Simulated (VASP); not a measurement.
# TiWC2 (R-3m) in VASP: single point with PBEsol

Aim: the single point of TiWC2 with PBEsol.

Program: VASP 6.6.1. These are calculated values, not measurements. Logs are shortened: lines on timing, memory, paths and dates and some standing lists are left out, and cuts for length are marked.

## Step 1: The cell of the first run

It takes space group R-3m (No. 166, trigonal). The conventional cell has a = 3.069 Å, b = 3.069 Å, c = 15.167 Å, α = 90.00°, β = 90.00°, γ = 120.00°. Ti (site symmetry -3m) has 6 C at 2.17 Å within 2.9 Å. Within 2.9 Å of W (site symmetry -3m) lie 6 C at 2.18 Å. Within 2.9 Å of C (site symmetry 3m) lie 3 Ti at 2.17 Å and 3 W at 2.18 Å.

## Step 2: Single point, PBEsol

Contents of INCAR:

```
PREC = Accurate
ENCUT = 520
EDIFF = 1E-6
ISMEAR = -1
SIGMA = 0.1
LREAL = F
LASPH = T
NELM = 80
ALGO = Normal
ISIF = 2
LWAVE = F
LCHARG = T
GGA = PS
LELF = T
LVHAR = T
NBANDS = 25
```

Contents of KPOINTS:

```
regular mesh
0
Gamma
  9 9 9
```

Contents of POSCAR:

```
TiWC2
1.0
    1.5344250000      0.8859010000      5.0555040000
   -1.5344250000      0.8859010000      5.0555040000
    0.0000000000     -1.7718010000      5.0555040000
Ti W C
1 1 2
Direct
    0.5000000000      0.5000000000      0.5000000000
    0.0000000000      0.0000000000      0.0000000000
    0.2493720000      0.2493720000      0.2493720000
    0.7506280000      0.7506280000      0.7506280000
```

Potentials or basis: VASP PAW PBE potentials, release 64 (Ti_sv, W_sv, C).

The run is started by

```console
$ cat potpaw_PBE.64/Ti_sv/POTCAR potpaw_PBE.64/W_sv/POTCAR potpaw_PBE.64/C/POTCAR > POTCAR
$ mpirun -np 1 vasp_std > vasp.out
```

OUTCAR:

```text
PREC = Accurate
   ENCUT = 520
   EDIFF = 1E-6
   ISMEAR = -1
   LREAL = F
   LASPH = T
   NELM = 80
   ISIF = 2
   GGA = PS

 ion  position               nearest neighbor table
   1  0.500  0.500  0.500-   3 2.17   4 2.17   3 2.17   3 2.17   4 2.17   4 2.17   2 3.09   2 3.09
                             2 3.09   2 3.09   2 3.09   2 3.09
   2  0.000  0.000  0.000-   4 2.18   3 2.18   4 2.18   4 2.18   3 2.18   3 2.18   1 3.09   1 3.09
                             1 3.09   1 3.09   1 3.09   1 3.09
   3  0.249  0.249  0.249-   1 2.17   1 2.17   1 2.17   2 2.18   2 2.18   2 2.18
   4  0.751  0.751  0.751-   1 2.17   1 2.17   1 2.17   2 2.18   2 2.18   2 2.18

  LATTYP: Found a trigonal (rhomboedric) cell.
 ALAT       =     5.3569955531
 COS(alpha) =     0.8359112696

  Lattice vectors:

 A1 = (   1.5344250000,   0.8859010000,   5.0555040000)
 A2 = (  -1.5344250000,   0.8859010000,   5.0555040000)
 A3 = (   0.0000000000,  -1.7718010000,   5.0555040000)

Analysis of symmetry for initial positions (statically):
=====================================================================
 Subroutine PRICEL returns:
 Original cell was already a primitive cell.

 Routine SETGRP: Setting up the symmetry group for a
 trigonal (rhombohedral) supercell.

 Subroutine GETGRP returns: Found 12 space group operations
 (whereof 12 operations were pure point group operations)
 out of a pool of 12 trial point group operations.

The static configuration has the point symmetry D_3d.

Analysis of symmetry for dynamics (positions and initial velocities):
=====================================================================
 Subroutine PRICEL returns:
 Original cell was already a primitive cell.

 Routine SETGRP: Setting up the symmetry group for a
 trigonal (rhombohedral) supercell.

 Subroutine GETGRP returns: Found 12 space group operations
 (whereof 12 operations were pure point group operations)
 out of a pool of 12 trial point group operations.

The dynamic configuration has the point symmetry D_3d.

 Subroutine INISYM returns: Found 12 space group operations
 (whereof 12 operations are pure point group operations),
 and found     1 'primitive' translations

----------------------------------------------------------------------------------------

                                     Primitive cell
[... 84 lines left out ...]
   NGXF,Y,Z  is equivalent  to a cutoff of  24.83, 24.83, 24.83 a.u.
 SYSTEM =  unknown system
   PREC   = accura    normal or accurate (medium, high low for compatibility)
   ISTART =      0    job   : 0-new  1-cont  2-samecut
   ICHARG =      2    charge: 1-file 2-atom 10-const
   ISPIN  =      1    spin polarized calculation?
   LNONCOLLINEAR =      F non collinear calculations
   LSORBIT =      F    spin-orbit coupling
   LASPH  =      T    aspherical Exc in radial PAW
   ENCUT  =  520.0 eV  38.22 Ry    6.18 a.u.   9.96  9.96  9.96*2*pi/ulx,y,z
   NELM   =     80;   NELMIN=  2; NELMDL= -5     # of ELM steps
   EDIFF  = 0.1E-05   stopping-criterion for ELM
   LREAL  =      F    real-space projection
[... 7 lines left out ...]
   TEBEG  =    0.0;   TEEND  =   0.0 temperature during run
   PSTRESS=    0.0 pullay stress
   NELECT =      34.0000    total number of electrons
   NUPDOWN=      -1.0000    fix difference up-down
   EMIN   =  10.00;   EMAX   =-10.00  energy-range for DOS
   EFERMI =   0.00;   METHOD = LEGACY
   ISMEAR =    -1;   SIGMA  =   0.10  broadening in eV -4-tet -1-fermi 0-gaus
   EFERMI_NEDOS =   21; number of points for ismear=-14 and -15
   IALGO  =     38    algorithm
   IMIX   =      4    mixing-type and parameters
     AMIX     =   0.40;   BMIX     =  1.00
     AMIX_MAG =   1.60;   BMIX_MAG =  1.00
  volume/ion in A,a.u.               =      10.31        69.56
  Fermi-wavevector in a.u.,A,eV,Ry     =   1.535155  2.901023 32.064877  2.356702
  Thomas-Fermi vector in A             =   2.641983
   LORBIT       =      0    0 simple, 1 ext, 2 COOP (PROOUT), +10 PAW based schemes
   GGA     = PS    functional components
   LHFCALC =     F    Hartree Fock is set to
   AEXX    =    0.0000 exact exchange contribution
   IVDW    =     0    specifies the selected vdW correction
   LEPSILON=     F    determine dielectric tensor
   LRPA    =     F    only Hartree local field effects (RPA)
 non-spin polarized calculation
  energy-cutoff  :      520.00
  volume of cell :       41.23
 maximum number of plane-waves:      1123
   NGX = 19   NGY = 19   NGZ = 19

 number of electron      34.0000000 magnetization

 Free energy of the ion-electron system (eV)
  ---------------------------------------------------
  ext. energy  EPLUGINS =         0.00000000
  ---------------------------------------------------
  free energy    TOTEN  =       -43.44047750 eV

  energy without entropy =      -43.39441134  energy(sigma->0) =      -43.41744442

 E-fermi :  11.0683     XC(G=0): -13.3856

 val. band max:       11.0390267840   @ k =  -0.2222   0.2222   0.1111
 cond. band min:      11.0837520566   @ k =   0.4444   0.3333   0.3333
 fundamental gap:      0.0447252726
 Fermi energy:        11.0683289321

 k-point     1 :       0.0000    0.0000    0.0000
  band No.  band energies     occupation
      1     -63.9187      2.00000
      2     -46.1044      2.00000
      3     -28.1448      2.00000
      4     -27.9771      2.00000
      5     -27.9771      2.00000
      6     -22.5882      2.00000
[... 661 lines left out ...]
     24      16.4539      0.00000
     25      17.7047      0.00000

 [... further k-points ...]

------------------------ aborting loop because EDIFF is reached ----------------------------------------

  FORCE on cell =-STRESS in cart. coord.  units (eV):
  Direction    XX          YY          ZZ          XY          YZ          ZX
  --------------------------------------------------------------------------------------
  -------------------------------------------------------------------------------------
  Total       -2.0884341     -2.0884340     -2.3700266      0.0000000     -0.0000002      0.0000000
  in kB      -81.1493337    -81.1493300    -92.0910431      0.0000000     -0.0000061      0.0000000
  external PRESSURE =     -84.7965689 kB  Pullay stress =       0.0000000 kB

 VOLUME and BASIS-vectors are now :
 -----------------------------------------------------------------------------
  energy-cutoff  :      520.00
  volume of cell :       41.23
      direct lattice vectors                 reciprocal lattice vectors
     1.534425000  0.885901000  5.055504000     0.325854962  0.188132454  0.065934726
    -1.534425000  0.885901000  5.055504000    -0.325854962  0.188132454  0.065934726
     0.000000000 -1.771801000  5.055504000     0.000000000 -0.376264909  0.065934763

 POSITION                                       TOTAL-FORCE (eV/Angst)
 -----------------------------------------------------------------------------------
      0.00000      0.00000      7.58326        -0.000000     -0.000000      0.000000
      0.00000      0.00000      0.00000         0.000000      0.000000      0.000000
      0.00000      0.00000      3.78210         0.000000      0.000000      0.077228
      0.00000      0.00000     11.38441         0.000000     -0.000000     -0.077228
 -----------------------------------------------------------------------------------
    total drift:                               -0.000000      0.000000     -0.000000

  FREE ENERGIE OF THE ION-ELECTRON SYSTEM (eV)
  ---------------------------------------------------
  free  energy   TOTEN  =       -43.4404774979 eV

  energy  without entropy=      -43.3944113421  energy(sigma->0) =      -43.41744442
```

OSZICAR:

```text
N       E                     dE             d eps       ncg     rms          rms(c)
DAV:   1     0.334573327184E+03    0.33457E+03   -0.16965E+04  4250   0.160E+03
DAV:   2    -0.212677768523E+02   -0.35584E+03   -0.34235E+03  4442   0.463E+02
DAV:   3    -0.504011090770E+02   -0.29133E+02   -0.28443E+02  6666   0.116E+02
DAV:   4    -0.521309154291E+02   -0.17298E+01   -0.17231E+01  5526   0.232E+01
DAV:   5    -0.521671775804E+02   -0.36262E-01   -0.36258E-01  6094   0.300E+00    0.371E+01
DAV:   6    -0.438400248992E+02    0.83272E+01   -0.38201E+01  5146   0.504E+01    0.946E+00
DAV:   7    -0.437730889665E+02    0.66936E-01   -0.68077E+00  5383   0.210E+01    0.798E+00
DAV:   8    -0.434908893603E+02    0.28220E+00   -0.15698E+00  5585   0.941E+00    0.522E+00
DAV:   9    -0.434466147767E+02    0.44275E-01   -0.19715E-01  5251   0.310E+00    0.993E-01
DAV:  10    -0.434399190211E+02    0.66958E-02   -0.39999E-02  5670   0.159E+00    0.351E-01
DAV:  11    -0.434408528281E+02   -0.93381E-03   -0.52646E-03  4640   0.562E-01    0.244E-01
DAV:  12    -0.434404797578E+02    0.37307E-03   -0.17153E-03  5259   0.244E-01    0.514E-02
DAV:  13    -0.434404759082E+02    0.38496E-05   -0.97882E-05  5622   0.817E-02    0.141E-02
DAV:  14    -0.434404773017E+02   -0.13935E-05   -0.85333E-06  5124   0.178E-02    0.471E-03
DAV:  15    -0.434404774979E+02   -0.19616E-06   -0.67439E-07  2440   0.616E-03
   1 F= -.43440477E+02 E0= -.43417444E+02  d E =-.460662E-01
```

Wall time 4.6 min (1 thread of Intel Xeon 8259CL, shared host); peak memory 0.3 GiB.

Results:

- Free energy: -43.4405 eV
- Pressure: -8.5 GPa
- Largest force: 0.077 eV/Å
- Band gap on the k mesh: zero (bands 17 and 18 overlap by 1.61 eV)

Forces in eV/Å, atoms in the order of the input:
```
Ti   0.000  0.000  0.000
W    0.000  0.000  0.000
C    0.000  0.000  0.077
C    0.000  0.000 -0.077
```

Caveat: the cell stands under tension; the PAW data sets were made with another functional, which shifts forces and pressure a little; spin-orbit coupling is left out, which moves the levels of the heavy elements.
